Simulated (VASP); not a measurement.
# La3SnC (Pm-3m) in VASP: a series of runs

Runs on La3SnC. Level: PBEsol. Tasks: single point.

Everything below comes from runs of VASP 6.6.1. Logs are shortened: lines on timing, memory, paths and dates and some standing lists are left out, and cuts for length are marked.

**1. The cell of the first run**

Symmetry: Pm-3m, No. 221, cubic system. The conventional cell has a = 5.348 Å, b = 5.348 Å, c = 5.348 Å, α = 90.00°, β = 90.00°, γ = 90.00°. La (site symmetry 4/mmm) has 2 C at 2.67 Å within 3.5 Å. Within 5.0 Å of Sn (site symmetry m-3m) lie 12 La at 3.78 Å and 8 C at 4.63 Å. C (site symmetry m-3m) has 6 La at 2.67 Å within 3.5 Å.

**2. Single point, PBEsol**

Contents of INCAR:

```
PREC = Accurate ; ENCUT = 520
EDIFF = 1E-6 ; ISMEAR = -1
SIGMA = 0.1 ; LREAL = False
LASPH = True ; NELM = 80
ALGO = Normal ; ISIF = 2
LWAVE = False ; LCHARG = False
GGA = PS ; NBANDS = 34
```

Contents of KPOINTS:

```
Automatic mesh
0
Gamma
  5 5 5
```

Contents of POSCAR:

```
La3SnC
1.0
    5.3476743138      0.0000000000      0.0000000000
    0.0000000000      5.3476743138      0.0000000000
    0.0000000000      0.0000000000      5.3476743138
La Sn C
3 1 1
Direct
    0.5000000000      0.0000000000      0.0000000000
    0.0000000000      0.5000000000      0.0000000000
    0.0000000000      0.0000000000      0.5000000000
    0.5000000000      0.5000000000      0.5000000000
    0.0000000000      0.0000000000      0.0000000000
```

Potentials or basis: VASP PAW PBE potentials, release 64 (La, Sn_d, C).

Run with:

```sh
cat potpaw_PBE.64/La/POTCAR potpaw_PBE.64/Sn_d/POTCAR potpaw_PBE.64/C/POTCAR > POTCAR
mpirun -np 1 vasp_std > vasp.out
```

OUTCAR:

```text
PREC = Accurate
   ENCUT = 520
   EDIFF = 1E-6
   ISMEAR = -1
   LREAL = False
   LASPH = True
   NELM = 80
   ISIF = 2
   GGA = PS

 ion  position               nearest neighbor table
   1  0.500  0.000  0.000-   5 2.67   5 2.67
   2  0.000  0.500  0.000-   5 2.67   5 2.67
   3  0.000  0.000  0.500-   5 2.67   5 2.67
   4  0.500  0.500  0.500-
   5  0.000  0.000  0.000-   1 2.67   2 2.67   3 2.67   3 2.67   2 2.67   1 2.67

  LATTYP: Found a simple cubic cell.
 ALAT       =     5.3476743138

  Lattice vectors:

 A1 = (   5.3476743138,   0.0000000000,   0.0000000000)
 A2 = (   0.0000000000,   5.3476743138,   0.0000000000)
 A3 = (   0.0000000000,   0.0000000000,   5.3476743138)

Analysis of symmetry for initial positions (statically):
=====================================================================
 Subroutine PRICEL returns:
 Original cell was already a primitive cell.

 Routine SETGRP: Setting up the symmetry group for a
 simple cubic supercell.

 Subroutine GETGRP returns: Found 48 space group operations
 (whereof 48 operations were pure point group operations)
 out of a pool of 48 trial point group operations.

The static configuration has the point symmetry O_h .

Analysis of symmetry for dynamics (positions and initial velocities):
=====================================================================
 Subroutine PRICEL returns:
 Original cell was already a primitive cell.

 Routine SETGRP: Setting up the symmetry group for a
 simple cubic supercell.

 Subroutine GETGRP returns: Found 48 space group operations
 (whereof 48 operations were pure point group operations)
 out of a pool of 48 trial point group operations.

The dynamic configuration has the point symmetry O_h .

 Subroutine INISYM returns: Found 48 space group operations
 (whereof 48 operations are pure point group operations),
 and found     1 'primitive' translations

----------------------------------------------------------------------------------------

                                     Primitive cell

  volume of cell :     152.9308

  direct lattice vectors                    reciprocal lattice vectors
     5.347674314  0.000000000  0.000000000     0.186997177  0.000000000  0.000000000
     0.000000000  5.347674314  0.000000000     0.000000000  0.186997177  0.000000000
     0.000000000  0.000000000  5.347674314     0.000000000  0.000000000  0.186997177

[... 73 lines left out ...]
   NELM   =     80;   NELMIN=  2; NELMDL= -5     # of ELM steps
   EDIFF  = 0.1E-05   stopping-criterion for ELM
   LREAL  =      F    real-space projection
   EDIFFG = 0.1E-04   stopping-criterion for IOM
   NSW    =      0    number of steps for IOM
   IBRION =     -1    ionic relax: 0-MD 1-quasi-New 2-CG
   NFREE  =      0    steps in history (QN), initial steepest desc. (CG)
   ISIF   =      2    stress and relaxation
   ISYM   =      2    0-nonsym 1-usesym 2-fastsym
   POTIM  = 0.5000    time-step for ionic-motion
   TEBEG  =    0.0;   TEEND  =   0.0 temperature during run
   PSTRESS=    0.0 pullay stress
   NELECT =      51.0000    total number of electrons
   NUPDOWN=      -1.0000    fix difference up-down
   EMIN   =  10.00;   EMAX   =-10.00  energy-range for DOS
   EFERMI =   0.00;   METHOD = LEGACY
   ISMEAR =    -1;   SIGMA  =   0.10  broadening in eV -4-tet -1-fermi 0-gaus
   EFERMI_NEDOS =   21; number of points for ismear=-14 and -15
   IALGO  =     38    algorithm
   IMIX   =      4    mixing-type and parameters
     AMIX     =   0.40;   BMIX     =  1.00
     AMIX_MAG =   1.60;   BMIX_MAG =  1.00
  volume/ion in A,a.u.               =      30.59       206.41
  Fermi-wavevector in a.u.,A,eV,Ry     =   1.135272  2.145353 17.535768  1.288843
  Thomas-Fermi vector in A             =   2.271977
   LORBIT       =      0    0 simple, 1 ext, 2 COOP (PROOUT), +10 PAW based schemes
   GGA     = PS    functional components
   LHFCALC =     F    Hartree Fock is set to
   AEXX    =    0.0000 exact exchange contribution
   IVDW    =     0    specifies the selected vdW correction
   LEPSILON=     F    determine dielectric tensor
   LRPA    =     F    only Hartree local field effects (RPA)
 non-spin polarized calculation
  energy-cutoff  :      520.00
  volume of cell :      152.93
 maximum number of plane-waves:      4130
 NGX is ok and might be reduce to    40
   NGX = 19   NGY = 19   NGZ = 19

 number of electron      51.0000006 magnetization

 Free energy of the ion-electron system (eV)
  ---------------------------------------------------
  ext. energy  EPLUGINS =         0.00000000
  ---------------------------------------------------
  free energy    TOTEN  =       -32.08994106 eV

  energy without entropy =      -32.00300526  energy(sigma->0) =      -32.04647316

 E-fermi :   7.0955     XC(G=0):  -9.7007

 val. band max:        7.0844560638   @ k =   0.0000   0.0000   0.0000
 cond. band min:       7.1448387174   @ k =   0.2000   0.0000   0.0000
 fundamental gap:      0.0603826536
 Fermi energy:         7.0955087454

 k-point     1 :       0.0000    0.0000    0.0000
  band No.  band energies     occupation
      1     -25.7054      2.00000
      2     -25.5220      2.00000
      3     -25.5220      2.00000
      4     -13.5409      2.00000
      5     -13.5409      2.00000
      6     -13.5409      2.00000
[... 359 lines left out ...]
     33       8.9850      0.00000
     34       9.0094      0.00000

------------------------ aborting loop because EDIFF is reached ----------------------------------------

  FORCE on cell =-STRESS in cart. coord.  units (eV):
  Direction    XX          YY          ZZ          XY          YZ          ZX
  --------------------------------------------------------------------------------------
  -------------------------------------------------------------------------------------
  Total       -5.9028628     -5.9028628     -5.9028628     -0.0000000      0.0000000     -0.0000000
  in kB      -61.8412727    -61.8412727    -61.8412727     -0.0000000      0.0000000     -0.0000000
  external PRESSURE =     -61.8412727 kB  Pullay stress =       0.0000000 kB

 VOLUME and BASIS-vectors are now :
 -----------------------------------------------------------------------------
  energy-cutoff  :      520.00
  volume of cell :      152.93
      direct lattice vectors                 reciprocal lattice vectors
     5.347674314  0.000000000  0.000000000     0.186997177  0.000000000  0.000000000
     0.000000000  5.347674314  0.000000000     0.000000000  0.186997177  0.000000000
     0.000000000  0.000000000  5.347674314     0.000000000  0.000000000  0.186997177

 POSITION                                       TOTAL-FORCE (eV/Angst)
 -----------------------------------------------------------------------------------
      2.67384      0.00000      0.00000         0.000000      0.000000      0.000000
      0.00000      2.67384      0.00000         0.000000      0.000000      0.000000
      0.00000      0.00000      2.67384         0.000000      0.000000      0.000000
      2.67384      2.67384      2.67384         0.000000      0.000000      0.000000
      0.00000      0.00000      0.00000         0.000000      0.000000      0.000000
 -----------------------------------------------------------------------------------
    total drift:                               -0.000000      0.000000     -0.000000

  FREE ENERGIE OF THE ION-ELECTRON SYSTEM (eV)
  ---------------------------------------------------
  free  energy   TOTEN  =       -32.0899410631 eV

  energy  without entropy=      -32.0030052600  energy(sigma->0) =      -32.04647316
```

stdout:

```text
POSCAR found type information on POSCAR LaSnC
 POSCAR found :  3 types and       5 ions
 scaLAPACK will be used
 -----------------------------------------------------------------------------
|                                                                             |
|                                                                             |
|     You enforced a specific xc type in the INCAR file but a different       |
|     I HOPE YOU KNOW WHAT YOU ARE DOING!                                     |
|                                                                             |
 -----------------------------------------------------------------------------

 LDA part: xc-table for (Slater+PW92), standard interpolation
 POSCAR, INCAR and KPOINTS ok, starting setup
 FFT: planning ... GRIDC
 FFT: planning ... GRID_SOFT
 FFT: planning ... GRID
 WAVECAR not read
 entering main loop
```

Run time: 3.4 min. Hardware: 1 thread of Intel Xeon 8259CL, shared host; peak memory 0.28 GiB.

Results:

```
Free energy            : -32.0899 eV
Pressure               : -6.2 GPa
Band gap on the k mesh : zero (an odd number of electrons rules out a gap without spin polarisation)
```

Caveat: the cell stands under tension; the PAW data sets were made with another functional, which shifts forces and pressure a little; spin-orbit coupling is left out, which moves the levels of the heavy elements.

[end of part 1 of 2]
